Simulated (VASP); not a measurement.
# LiPb (R-3m) in VASP: a series of runs

The runs below take LiPb through single point, with r2SCAN.

Everything below comes from runs of VASP 6.6.1. Logs are shortened: lines on timing, memory, paths and dates and some standing lists are left out, and cuts for length are marked.

## 1. The cell of the first run

The structure is trigonal, space group R-3m (No. 166). The conventional cell has a = 4.862 Å, b = 4.862 Å, c = 5.879 Å, α = 90.00°, β = 90.00°, γ = 120.00°. Li (site symmetry -3m) has 8 Pb at 2.94 to 2.97 Å and 6 Li at 3.42 Å within 3.9 Å. Within 3.9 Å of Pb (site symmetry -3m) lie 8 Li at 2.94 to 2.97 Å and 6 Pb at 3.42 Å.

## 2. Single point, r2SCAN (strain -0.025 along x and y, -0.050 along z)

POSCAR

```
LiPb
1.0
    2.4311627768      1.4036324836      1.9595365000
   -2.4311627768      1.4036324836      1.9595365000
    0.0000000000     -2.8072649673      1.9595365000
Li Pb
1 1
Direct
    0.5000000000      0.5000000000      0.5000000000
    0.0000000000      0.0000000000      0.0000000000
```

INCAR.step1

```
PREC = Accurate ; ENCUT = 520
ISMEAR = 0 ; SIGMA = 0.15
LREAL = F ; LASPH = T
NELM = 80 ; NBANDS = 16
GGA = PE ; ALGO = Normal
EDIFF = 1E-4 ; LWAVE = T
LCHARG = F
```

INCAR.step2

```
PREC = Accurate ; ENCUT = 520
EDIFF = 1E-7 ; ISMEAR = 0
SIGMA = 0.15 ; LREAL = F
LASPH = T ; NELM = 80
ALGO = Normal ; ISIF = 2
LWAVE = F ; LCHARG = F
METAGGA = R2SCAN ; LMIXTAU = T
NBANDS = 16 ; ISTART = 1
```

KPOINTS

```
Automatic mesh
0
Gamma
  12 12 12
```

Potentials or basis: VASP PAW PBE potentials, release 64 (Li_sv, Pb_d).

On the command line:

```sh
cat potpaw_PBE.64/Li_sv/POTCAR potpaw_PBE.64/Pb_d/POTCAR > POTCAR
cp INCAR.step1 INCAR
mpirun -np 1 vasp_std > vasp.out
cp INCAR.step2 INCAR
mpirun -np 1 vasp_std > vasp.out
```

OUTCAR:

```text
PREC = Accurate
   ENCUT = 520
   EDIFF = 1E-7
   ISMEAR = 0
   LREAL = F
   LASPH = T
   NELM = 80
   ISIF = 2
   METAGGA = R2SCAN
   ISTART = 1

 ion  position               nearest neighbor table
   1  0.500  0.500  0.500-   2 2.94   2 2.94   2 2.97   2 2.97   2 2.97   2 2.97   2 2.97   2 2.97

   2  0.000  0.000  0.000-   1 2.94   1 2.94   1 2.97   1 2.97   1 2.97   1 2.97   1 2.97   1 2.97

  LATTYP: Found a trigonal (rhomboedric) cell.
 ALAT       =     3.4235244838
 COS(alpha) =    -0.0085819575

  Lattice vectors:

 A1 = (   2.4311627768,   1.4036324836,   1.9595365000)
 A2 = (  -2.4311627768,   1.4036324836,   1.9595365000)
 A3 = (   0.0000000000,  -2.8072649673,   1.9595365000)

Analysis of symmetry for initial positions (statically):
=====================================================================
 Subroutine PRICEL returns:
 Original cell was already a primitive cell.

 Routine SETGRP: Setting up the symmetry group for a
 trigonal (rhombohedral) supercell.

 Subroutine GETGRP returns: Found 12 space group operations
 (whereof 12 operations were pure point group operations)
 out of a pool of 12 trial point group operations.

The static configuration has the point symmetry D_3d.

Analysis of symmetry for dynamics (positions and initial velocities):
=====================================================================
 Subroutine PRICEL returns:
 Original cell was already a primitive cell.

 Routine SETGRP: Setting up the symmetry group for a
 trigonal (rhombohedral) supercell.

 Subroutine GETGRP returns: Found 12 space group operations
 (whereof 12 operations were pure point group operations)
 out of a pool of 12 trial point group operations.

The dynamic configuration has the point symmetry D_3d.

 Subroutine INISYM returns: Found 12 space group operations
 (whereof 12 operations are pure point group operations),
 and found     1 'primitive' translations

----------------------------------------------------------------------------------------

                                     Primitive cell

  volume of cell :      40.1210

  direct lattice vectors                    reciprocal lattice vectors
     2.431162777  1.403632484  1.959536500     0.205662905  0.118739534  0.170108254
    -2.431162777  1.403632484  1.959536500    -0.205662905  0.118739534  0.170108254
     0.000000000 -2.807264967  1.959536500     0.000000000 -0.237479068  0.170108254

  length of vectors
     3.423524484  3.423524484  3.423524484     0.292118342  0.292118342  0.292118342

  position of ions in fractional coordinates (direct lattice)
     0.500000000  0.500000000  0.500000000
     0.000000000  0.000000000  0.000000000

  ion indices of the primitive-cell ions
   primitive index   ion index
                 1           1
                 2           2

----------------------------------------------------------------------------------------

 KPOINTS: Automatic mesh

Automatic generation of k-mesh.
 Grid dimensions read from file:
 generate k-points for:   12   12   12

 Generating k-lattice:

  Cartesian coordinates                     Fractional coordinates (reciprocal lattice)
     0.017138575  0.009894961  0.014175688     0.083333333  0.000000000  0.000000000
    -0.017138575  0.009894961  0.014175688     0.000000000  0.083333333  0.000000000
     0.000000000 -0.019789922  0.014175688    -0.000000000 -0.000000000  0.083333333

  Length of vectors
     0.024343195  0.024343195  0.024343195

  Shift w.r.t. Gamma in fractional coordinates (k-lattice)
     0.000000000  0.000000000  0.000000000

 Subroutine IBZKPT returns following result:
 ===========================================

 Found    189 irreducible k-points:

 Following reciprocal coordinates:
            Coordinates               Weight
  0.000000  0.000000  0.000000      1.000000
  0.083333  0.000000  0.000000      6.000000
  0.166667  0.000000  0.000000      6.000000
  0.250000  0.000000  0.000000      6.000000
  0.333333  0.000000 -0.000000      6.000000
  0.416667  0.000000  0.000000      6.000000
[... 16 lines left out ...]
  0.500000  0.166667  0.000000     12.000000
 -0.416667  0.166667  0.000000     12.000000
 [... further k-points ...]
   k-points           NKPTS =    189   k-points in BZ     NKDIM =    189   number of bands    NBANDS=     16
   number of dos      NEDOS =    301   number of ions     NIONS =      2
   total plane-waves  NPLWV =  21952
   dimension x,y,z NGX =    28 NGY =   28 NGZ =   28
   dimension x,y,z NGXF=    56 NGYF=   56 NGZF=   56
   ions per type =               1   1
   NGX,Y,Z   is equivalent  to a cutoff of  13.60, 13.60, 13.60 a.u.
   NGXF,Y,Z  is equivalent  to a cutoff of  27.19, 27.19, 27.19 a.u.
 SYSTEM =  unknown system
   PREC   = accura    normal or accurate (medium, high low for compatibility)
   ISTART =      1    job   : 0-new  1-cont  2-samecut
   ICHARG =      0    charge: 1-file 2-atom 10-const
   ISPIN  =      1    spin polarized calculation?
   LNONCOLLINEAR =      F non collinear calculations
   LSORBIT =      F    spin-orbit coupling
   LASPH  =      T    aspherical Exc in radial PAW
   ENCUT  =  520.0 eV  38.22 Ry    6.18 a.u.   6.37  6.37  6.37*2*pi/ulx,y,z
   NELM   =     80;   NELMIN=  2; NELMDL=  0     # of ELM steps
   EDIFF  = 0.1E-06   stopping-criterion for ELM
   LREAL  =      F    real-space projection
   EDIFFG = 0.1E-05   stopping-criterion for IOM
   NSW    =      0    number of steps for IOM
   IBRION =     -1    ionic relax: 0-MD 1-quasi-New 2-CG
   NFREE  =      0    steps in history (QN), initial steepest desc. (CG)
   ISIF   =      2    stress and relaxation
   ISYM   =      2    0-nonsym 1-usesym 2-fastsym
   POTIM  = 0.5000    time-step for ionic-motion
   TEBEG  =    0.0;   TEEND  =   0.0 temperature during run
   PSTRESS=    0.0 pullay stress
   NELECT =      17.0000    total number of electrons
   NUPDOWN=      -1.0000    fix difference up-down
   EMIN   =  10.00;   EMAX   =-10.00  energy-range for DOS
   EFERMI =   0.00;   METHOD = LEGACY
   ISMEAR =     0;   SIGMA  =   0.15  broadening in eV -4-tet -1-fermi 0-gaus
   EFERMI_NEDOS =   21; number of points for ismear=-14 and -15
   IALGO  =     38    algorithm
   IMIX   =      4    mixing-type and parameters
     AMIX     =   0.40;   BMIX     =  1.00
     AMIX_MAG =   1.60;   BMIX_MAG =  1.00
  volume/ion in A,a.u.               =      20.06       135.38
  Fermi-wavevector in a.u.,A,eV,Ry     =   1.229609  2.323625 20.571177  1.511939
  Thomas-Fermi vector in A             =   2.364490
   LORBIT       =      0    0 simple, 1 ext, 2 COOP (PROOUT), +10 PAW based schemes
   METAGGA = R2SCAN    functional components
   LHFCALC =     F    Hartree Fock is set to
   AEXX    =    0.0000 exact exchange contribution
   IVDW    =     0    specifies the selected vdW correction
   LEPSILON=     F    determine dielectric tensor
   LRPA    =     F    only Hartree local field effects (RPA)
 non-spin polarized calculation
 Gauss-broadening in eV      SIGMA  =   0.15
  energy-cutoff  :      520.00
  volume of cell :       40.12
 maximum number of plane-waves:      1093
 NGX is ok and might be reduce to    28
   NGX = 13   NGY = 13   NGZ = 13

 number of electron      16.9999992 magnetization

 Free energy of the ion-electron system (eV)
  ---------------------------------------------------
  ext. energy  EPLUGINS =         0.00000000
  ---------------------------------------------------
  free energy    TOTEN  =       -59.26359836 eV

  energy without entropy =      -59.25471125  energy(sigma->0) =      -59.25915481

 E-fermi :   6.5445     XC(G=0): -10.6599

 val. band max:        6.5280456897   @ k =  -0.2500   0.4167   0.0833
 cond. band min:       6.5517865527   @ k =   0.5000   0.2500   0.0000
 fundamental gap:      0.0237408631
 Fermi energy:         6.5444622079

 k-point     1 :       0.0000    0.0000    0.0000
  band No.  band energies     occupation
      1     -42.0415      2.00000
      2     -11.1729      2.00000
      3     -11.1729      2.00000
      4     -10.8103      2.00000
      5     -10.8068      2.00000
      6     -10.8068      2.00000
[... 8 lines left out ...]
     15      21.4120      0.00000
     16      21.7379      0.00000

 k-point     2 :       0.0833    0.0000    0.0000
  band No.  band energies     occupation
      1     -42.0414      2.00000
      2     -11.1714      2.00000
      3     -11.1521      2.00000
      4     -10.8173      2.00000
      5     -10.8147      2.00000
      6     -10.8070      2.00000
[... 8 lines left out ...]
     15      20.8975      0.00000
     16      21.2676      0.00000

 k-point     3 :       0.1667    0.0000    0.0000
  band No.  band energies     occupation
      1     -42.0411      2.00000
      2     -11.1671      2.00000
      3     -11.0956      2.00000
      4     -10.8389      2.00000
      5     -10.8362      2.00000
      6     -10.8053      2.00000
[... 8 lines left out ...]
     15      19.5517      0.00000
     16      20.4494      0.00000

 k-point     4 :       0.2500    0.0000    0.0000
  band No.  band energies     occupation
      1     -42.0407      2.00000
      2     -11.1612      2.00000
      3     -11.0193      2.00000
      4     -10.8682      2.00000
      5     -10.8654      2.00000
      6     -10.8028      2.00000
[... 8 lines left out ...]
     15      18.3565      0.00000
     16      19.5239      0.00000
[... 324 lines left out ...]
 k-point    22 :       0.4167    0.1667    0.0000
  band No.  band energies     occupation
      1     -42.0394      2.00000
      2     -11.0986      2.00000
      3     -10.9553      2.00000
      4     -10.9130      2.00000
      5     -10.8489      2.00000
      6     -10.8264      2.00000
[... 8 lines left out ...]
     15      18.7135      0.00000
     16      20.0776      0.00000

 k-point    23 :       0.5000    0.1667    0.0000
  band No.  band energies     occupation
      1     -42.0393      2.00000
      2     -11.0968      2.00000
      3     -10.9640      2.00000
      4     -10.9205      2.00000
      5     -10.8287      2.00000
      6     -10.8254      2.00000
[... 8 lines left out ...]
     15      19.1816      0.00000
     16      19.4681      0.00000

 k-point    24 :      -0.4167    0.1667    0.0000
  band No.  band energies     occupation
      1     -42.0394      2.00000
      2     -11.0986      2.00000
      3     -10.9559      2.00000
      4     -10.9129      2.00000
      5     -10.8486      2.00000
      6     -10.8263      2.00000
[... 8 lines left out ...]
     15      18.5497      0.00000
     16      20.3375      0.00000

 [... further k-points ...]
[... 5 lines left out ...]
  --------------------------------------------------------------------------------------
  -------------------------------------------------------------------------------------
  Total        1.0525951      1.0525951      1.2222983      0.0000000     -0.0000000      0.0000000
  in kB       42.0339186     42.0339186     48.8107804      0.0000000     -0.0000000      0.0000000
  external PRESSURE =      44.2928725 kB  Pullay stress =       0.0000000 kB

 VOLUME and BASIS-vectors are now :
 -----------------------------------------------------------------------------
  energy-cutoff  :      520.00
  volume of cell :       40.12
      direct lattice vectors                 reciprocal lattice vectors
     2.431162777  1.403632484  1.959536500     0.205662905  0.118739534  0.170108254
    -2.431162777  1.403632484  1.959536500    -0.205662905  0.118739534  0.170108254
     0.000000000 -2.807264967  1.959536500     0.000000000 -0.237479068  0.170108254

 POSITION                                       TOTAL-FORCE (eV/Angst)
 -----------------------------------------------------------------------------------
      0.00000     -0.00000      2.93930         0.000000      0.000000      0.000000
      0.00000      0.00000      0.00000        -0.000000     -0.000000     -0.000000
 -----------------------------------------------------------------------------------
    total drift:                               -0.000000     -0.000000      0.000000

  FREE ENERGIE OF THE ION-ELECTRON SYSTEM (eV)
  ---------------------------------------------------
  free  energy   TOTEN  =       -59.2635983639 eV

  energy  without entropy=      -59.2547112515  energy(sigma->0) =      -59.25915481
```

It took 15 min on 1 thread of Oxide Virtual Turin-like, shared host; peak memory 0.22 GiB.

What came out:

```
Free energy            : -59.2636 eV
Band gap on the k mesh : zero (an odd number of electrons rules out a gap without spin polarisation)
```

Levels at points of the mesh, in eV from the Fermi level:
```
           k point  band 6  band 7  band 8  band 9  band 10  band 11  band 12  band 13
(0.00, 0.00, 0.00)  -17.35  -11.72    2.40    2.51     2.51     6.99     6.99     7.28
(0.50, 0.00, 0.00)  -17.34   -9.83   -4.71    5.15     5.21     7.27     8.32     8.35
(0.50, 0.50, 0.00)  -17.18   -7.65   -3.46   -3.38     2.74     7.52     9.56    10.02
(0.50, 0.50, 0.50)  -17.17   -5.58   -0.99   -0.99    -0.87     2.73     2.73     2.85
```

Caveat: the cell differs from its parent crystal (strain -0.025 along x and y, -0.050 along z); the cutoff is under 1.25 times the usual one of these potentials, so pressure, stress and relaxed cells hold a basis-set (Pulay) error; the PAW data sets were made with another functional, which shifts forces and pressure a little; spin-orbit coupling is left out, which moves the levels of the heavy elements.

## 3. Single point, r2SCAN (strain -0.025 along x and y, -0.025 along z)

POSCAR

```
LiPb
1.0
    2.4311627768      1.4036324836      2.0111032500
   -2.4311627768      1.4036324836      2.0111032500
    0.0000000000     -2.8072649673      2.0111032500
Li Pb
1 1
Direct
    0.5000000000      0.5000000000      0.5000000000
    0.0000000000      0.0000000000      0.0000000000
```

INCAR.step1 is that of step 2.

Edit INCAR.step2 of step 2 so:

```diff
@@ -1,3 +1,3 @@
 PREC = Accurate ; ENCUT = 520
-EDIFF = 1E-7 ; ISMEAR = 0
+EDIFF = 1E-6 ; ISMEAR = 0
 SIGMA = 0.15 ; LREAL = F
```

KPOINTS is that of step 2.

Potentials or basis: VASP PAW PBE potentials, release 64 (Li_sv, Pb_d).

On the command line:

```sh
cat potpaw_PBE.64/Li_sv/POTCAR potpaw_PBE.64/Pb_d/POTCAR > POTCAR
cp INCAR.step1 INCAR
mpirun -np 1 vasp_std > vasp.out
cp INCAR.step2 INCAR
mpirun -np 1 vasp_std > vasp.out
```

It took 11 min on 1 thread of Oxide Virtual Turin-like, shared host; peak memory 0.22 GiB.

It converged, with:

| Property | Result |
| --- | --- |
| Free energy | -59.2895 eV |
| Band gap on the k mesh | zero (an odd number of electrons rules out a gap without spin polarisation) |

Levels at points of the mesh, in eV from the Fermi level:
| k point | band 5 | band 6 | band 7 | band 8 | band 9 | band 10 | band 11 | band 12 | band 13 | band 14 |
| --- | --- | --- | --- | --- | --- | --- | --- | --- | --- | --- |
| (0.00, 0.00, 0.00) | -17.33 | -17.33 | -11.55 | 2.42 | 2.42 | 2.53 | 6.92 | 6.92 | 7.00 | 14.50 |
| (0.50, 0.00, 0.00) | -17.38 | -17.32 | -9.73 | -4.59 | 5.04 | 5.10 | 7.09 | 8.21 | 8.28 | 8.79 |
| (0.50, 0.50, 0.00) | -17.42 | -17.16 | -7.65 | -3.35 | -3.27 | 2.71 | 7.31 | 9.49 | 9.97 | 9.99 |
| (0.50, 0.50, 0.50) | -17.16 | -17.16 | -5.68 | -0.98 | -0.87 | -0.87 | 2.70 | 2.81 | 2.81 | 7.44 |

Caveat: the cell differs from its parent crystal (strain -0.025 along x and y, -0.025 along z); the cutoff is under 1.25 times the usual one of these potentials, so pressure, stress and relaxed cells hold a basis-set (Pulay) error; the PAW data sets were made with another functional, which shifts forces and pressure a little; spin-orbit coupling is left out, which moves the levels of the heavy elements.
